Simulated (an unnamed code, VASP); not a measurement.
**GaP in two plane-wave programs**

Aim: how closely do two programs agree when they are given the same cell, functional and k mesh? The cell is taken from a series of runs on this material, whose earlier steps may have relaxed, scaled, displaced or heated it; both programs get it as it stands.

Method: plane waves, with VASP 6.6.1 beside it; PBE, in the unnamed code.

### Step 1. Starting point

It takes space group I-4m2 (No. 119, tetragonal). Conventional cell: a = 3.943 Å, b = 3.943 Å, c = 5.286 Å, α = 90.00°, β = 90.00°, γ = 90.00°. Nearest to P lie 4 Ga at 2.37 Å. Ga has 4 P at 2.37 Å nearest. Farther neighbours are not listed.

### Step 2. The unnamed code: zone-centre phonons, PBE

The unnamed code runs on its PAW soft_1 files.

Second derivatives magnify differences that forces hide, and they need a tight electronic threshold.

input.yaml reads:

```yaml
crystal:
  lattice:
    - [0.0, 2.7883305475, 2.643129538]
    - [2.7883305475, 0.0, 2.643129538]
    - [2.7883305475, 2.7883305475, 0.0]
  atoms:
    - { symbol: P, position: [0.75, 0.75, 0.75] }
    - { symbol: Ga, position: [0.0, 0.0, 0.0] }
kpoints:
  mp_grid: { grid: [12, 12, 12] }
hamiltonian:
  xc: pbe
  pseudopotentials: { kind: paw, paw: { folder: soft_1 } }
scf:
  occupations: { method: fixed }
output:
  eigenvalues: true
phonons:
  method: dfpt
  dielectric: true
  rigid_motions: translations
```

Started as:

```
$ dft run input.yaml --threads 4 --pin off --max-ram 10240MiB --backend cpu --events-out ev --progress --plain --runs-dir out
```

Numbers of over 12 decimals in the logs are rounded to 6 here.

Output:

```text
Engine: dft, aarch64-unknown-linux-gnu
Pseudopotentials: kind: paw
Pseudopotential: P, paw, valence charge 5, recommended cutoff 420 eV (normal), soft_1/P.paw
Pseudopotential: Ga, paw, valence charge 13, recommended cutoff 420 eV (normal), soft_1/Ga.paw
Functional definition: PBE
  parameter kappa = 0.804
  parameter beta = 0.066725
  exchange = pbe_x(kappa = kappa, mu = beta*pi^2/3)
  correlation = pbe_c(beta = beta)
Crystal: 2 atoms, lattice volume = 41.100 Å³
Basis set: ecut = 420 eV, 821 PW (Γ), exchange–correlation on 54×54×54 points (8 copies of the dense FFT grid, shifted against one another)
Bands: 13, of which v1, the nominal top of the filled ones, is band 9 counted from 1 (8 counted from 0)
Symmetry: 8 space group operations
k-points: 868 of 1728 (irreducible under 1 space group operation, time reversal used)
Non-local potential: P, projectors of the file, l = 0: 2, l = 1: 2, l = 2: 1
Non-local potential: Ga, projectors of the file, l = 0: 2, l = 1: 2, l = 2: 3, l = 3: 1
PAW form: soft (Blöchl's): semilocal exchange-correlation on the pseudo side does not see the compensation charge
PAW one-centre angular grid: P, 110 points (default); XC on 64 Gauss nodes
PAW one-centre angular grid: Ga, 590 points (default); XC on 64 Gauss nodes
Initial density: superposition of atomic densities (chi_scale 0.1, normalization cell, long waves kept (reshape's long-wave potential 0.00 eV rms))
Initial wavefunctions: pseudopotential atomic-orbital guess
Functional: x = pbe(κ = 0.804, μ = 0.219515), c = pbe(β = 0.066725)
SCF iter   1: F=—  HF=-4539.689697 eV  |F-HF|=—  |Δ(HF+E_count)|=         —  Δρ=4.58e-2  dr2=6.91e-1  ethr=3.10e-3  ⟨swp⟩=5.0  Hψ=60834  notcnv=0  defer=1687
preconditioner: auto → none  [insulator: Δε(μ)=1.488 eV  Ē_g=15.268 eV  n_scr=14 (ndim 8)  ℏωp=24.6 eV  f_vac=0.000  ε∞_Penn≈3.6]
SCF iter   2: F=—  HF=-4539.552890 eV  |F-HF|=—  |Δ(HF+E_count)|=   1.37e-1  Δρ=2.14e-2  dr2=1.02e-1  ethr=3.10e-3  ⟨swp⟩=2.1  Hψ=20845  notcnv=0  defer=1624
SCF iter   3: F=—  HF=-4539.549433 eV  |F-HF|=—  |Δ(HF+E_count)|=   3.46e-3  Δρ=5.65e-3  dr2=1.27e-2  ethr=5.64e-4  ⟨swp⟩=3.0  Hψ=20856  notcnv=0  defer=1712
SCF iter   4: F=—  HF=-4539.546144 eV  |F-HF|=—  |Δ(HF+E_count)|=   3.29e-3  Δρ=2.16e-3  dr2=7.81e-4  ethr=7.03e-5  ⟨swp⟩=2.3  Hψ=21185  notcnv=0  defer=1722
SCF iter   5: F=—  HF=-4539.545745 eV  |F-HF|=—  |Δ(HF+E_count)|=   4.00e-4  Δρ=4.47e-4  dr2=3.36e-5  ethr=4.34e-6  ⟨swp⟩=2.0  Hψ=20832  notcnv=0  defer=1736
SCF iter   6: F=—  HF=-4539.545763 eV  |F-HF|=—  |Δ(HF+E_count)|=   1.88e-5  Δρ=4.05e-5  dr2=2.98e-7  ethr=1.87e-7  ⟨swp⟩=2.6  Hψ=17363  notcnv=0  defer=963
SCF iter   7: F=—  HF=-4539.545763 eV  |F-HF|=—  |Δ(HF+E_count)|=   1.60e-7  Δρ=5.42e-6  dr2=9.32e-9  ethr=1.65e-9  ⟨swp⟩=2.0  Hψ=19093  notcnv=0  defer=80
SCF iter   8: F=-4539.545763 eV  HF=-4539.545763 eV  |F-HF|=3.18e-11  |Δ(HF+E_count)|=   2.14e-8  Δρ=2.30e-7  dr2=1.60e-11  ethr=1.00e-12  ⟨swp⟩=8.1  Hψ=89829  notcnv=0
SCF 1 converged in 8 iterations: F = -4539.545763 eV  dr2 = 1.60e-11
  greatest PAW one-centre occupation: 0.994 electrons in one spin orbital (limit 2), on the Ga atom at site 1 (counted from 0), in its partial waves of l = 2
NSCF: frozen V_eff on 3 k-points
DFPT response loops at Γ: preconditioner auto → none (the input reference at scf.mixing.eps_inf says where Resta's filter doesn't serve); β = 0.50; Broyden in place of MSR1
── the response to a field inside a basis, on 12×12×12 k-points: an SCF that follows is theirs, and a resumed run solves both again ──
Bands: 10, of which v1, the nominal top of the filled ones, is band 9 counted from 1 (8 counted from 0)
k-points: 468 of 1728 (irreducible under 2 space group operations, time reversal used)
Initial density: handed on by an earlier stage of this run
Initial wavefunctions: pseudopotential atomic-orbital guess (no wavefunctions were taken with the density)
Eigensolver: Dense (468 Hₖ)
SCF iter   1: F=—  HF=-4539.545286 eV  |F-HF|=—  |Δ(HF+E_count)|=         —  Δρ=2.07e-4  dr2=6.76e-6  ethr=1.00e-1
preconditioner: auto → none  [insulator: Δε(μ)=1.283 eV  Ē_g=13.099 eV  n_scr=14 (ndim 8)  ℏωp=24.6 eV  f_vac=0.008  ε∞_Penn≈4.5]
SCF iter   2: F=—  HF=-4539.545285 eV  |F-HF|=—  |Δ(HF+E_count)|=   8.53e-7  Δρ=1.60e-4  dr2=4.26e-6  ethr=3.76e-8
SCF iter   3: F=—  HF=-4539.545286 eV  |F-HF|=—  |Δ(HF+E_count)|=   1.21e-6  Δρ=3.90e-5  dr2=6.41e-7  ethr=2.37e-8
SCF iter   4: F=-4539.545285 eV  HF=-4539.545285 eV  |F-HF|=6.70e-9  |Δ(HF+E_count)|=   8.00e-7  Δρ=6.02e-6  dr2=1.11e-8  ethr=3.56e-9
SCF 1 converged in 4 iterations: F = -4539.545285 eV  dr2 = 1.11e-8
DFPT response loops at Γ: mixed as the last ones told, above
WARN: field response: ε∞ stands inside a basis, on 12×12×12 points; the force constants stand on the 12×12×12 k-mesh, whose period is 12.47 times the interband length at k = (0.0000, 0.0000, 0.0000), direct gap 1.503 eV, under 14: take them and everything formed from them as unconverged, and compare with a denser kpoints.mp_grid
SCF converged after 8 iterations
Free energy (F): -4539.545763 eV
Harris-Foulkes:  -4539.545763 eV  (|F-HF|=3.18e-11)
Internal energy: -4539.545763 eV  (E = F + TS)
E sigma→0 (E₀):  -4539.545763 eV
Fermi energy:    7.062786 eV
--- Per-component energies (eV) ---
  E_band       = -61.200332
  E_kinetic    = 180.329125
  E_local      = -1685.087278  (includes V_loc(G=0)·N_el)
  E_nonlocal   = -60.177516
  E_hartree    = 1018.134871
  E_xc         = -136.123330
  E_vxc        = -116.872237  (∫ρ·V_xc dr)
  E_paw        = -2550.207124  (= ΣΔE_a)
  E_vpaw       = -415.661968  (= ΣTr[D̂ρ^β])
  E_aug_tail   = -0.000197  (compensation charges beyond the density's cutoff)
  E_ewald      = -1306.414315
  E_smearing   = -0.000000  (= −TS)
  E_closure    = -0.000000  (closes the sum)
  Σ components = -4539.545763   (vs F -4539.545763, Δ=0.00e0)
--- Band table (eV; the first three rows and the last of 868) ---
  k-point 0: bands = [... 5 lower, -5.4905, 6.7905, 6.7905, 7.0628, 8.5660, 10.7147, 10.8305, 10.8305]
  k-point 1: bands = [... 5 lower, -5.4017, 5.9643, 6.6729, 6.8878, 9.0841, 10.8282, 10.9907, 11.0616]
  k-point 2: bands = [... 5 lower, -5.1412, 4.5063, 6.3937, 6.6509, 9.2156, 11.2654, 11.3276, 11.9066]
  k-point 867: bands = [... 5 lower, -3.4721, 0.3433, 5.5826, 5.9947, 8.4567, 11.4101, 11.8689, 15.1625]
--- Phonons (Γ-DFPT): 4 representative perturbations + reference, on 868 of 1728 k-points (Σ response iterations 12) ---
  k mesh reduced under 1 symmetry operation, with k and −k counted as one. Each operation leaves every solved perturbation unchanged. A smaller set is not considered because the run solves the response to a homogeneous field
  ASR residual: 8.743e-5 → 0.000e0 eV/Å²; symmetrization residual: 8.051e-6 eV/Å²
  ASR residual per site (eV/Å²): 8.38e-5 8.74e-5
  Γ frequencies (cm⁻¹): 0.00 0.00 0.00 348.54 350.49 350.49
  ε∞ (high-frequency dielectric tensor):
       10.747278     0.000000     0.000000
        0.000000    10.747278     0.000000
        0.000000     0.000000    10.256152
  ε⁰ (static dielectric tensor: ions relaxed, cell fixed):
       13.073306    -0.000000     0.000000
       -0.000000    13.073306     0.000000
        0.000000     0.000000    12.130204
  ε⁰ − ε∞ (ionic part):
        2.326028    -0.000000     0.000000
       -0.000000     2.326028    -0.000000
        0.000000    -0.000000     1.874052
  softest optical mode at Γ: 348.54 cm⁻¹; the repairs (sum rule, projections) moved no ω² at Γ by more than (1.08 cm⁻¹)²
  Born effective charges Z* (e; rows j = field, columns β = displacement):
    site 0:
        -2.26239    0.00000   -0.00000
         0.00000   -2.26239   -0.00000
        -0.00000   -0.00000   -2.01941
    site 1:
         2.26239   -0.00000    0.00000
        -0.00000    2.26239    0.00000
         0.00000    0.00000    2.01941
  Z* charge neutrality: 3.528e-4 e pre-enforcement
  solved inside a basis spanned on kpoints, on 12×12×12 k-points, its susceptibility summed on 16×16×16: ε∞ is read to err by 3.3e-2, Z* by 1.4e-2 e (field_mesh: kpoints solves on kpoints); Z* is corrected for what the basis lacks
  optical modes at Γ without the LO–TO term, one row a degenerate level:
      ω (cm⁻¹)  modes    IR ((D/Å)²/amu)
        348.54      1             4.3869
        350.49      2            11.0121
  optical modes at Γ + LO–TO along q̂ = [1.0000, 0.0000, 0.0000]:
      ω (cm⁻¹)  modes    IR ((D/Å)²/amu)
        348.54      1             4.3869
        350.49      1             5.5061
        386.56      1             5.5061
  optical modes at Γ + LO–TO along q̂ = [0.0000, 1.0000, 0.0000]:
      ω (cm⁻¹)  modes    IR ((D/Å)²/amu)
        348.54      1             4.3869
        350.49      1             5.5061
        386.56      1             5.5061
  optical modes at Γ + LO–TO along q̂ = [0.0000, 0.0000, 1.0000]:
      ω (cm⁻¹)  modes    IR ((D/Å)²/amu)
        350.49      2            11.0121
        379.05      1             4.3869
```

The job ended after 1.9 min (4 threads of Arm Neoverse V1, shared host; peak memory 1.8 GiB).

(Part 1 of 2 ends here.)

[Lines on the potential files, build, host, timing and source positions are cut from VASP's logs without a mark.]

[Logs are printed without paths, hosts, clocks, repeated set-up lines and the standing remarks that a program may print on its own settings, such as how far it seeks lower states.]

[Hosts, paths, dates, database ids (printed as entryN), source tags and the programs' standing remarks are cut or masked in the printed files.]

[VASP runs that did not converge can be left out without a line of their own.]
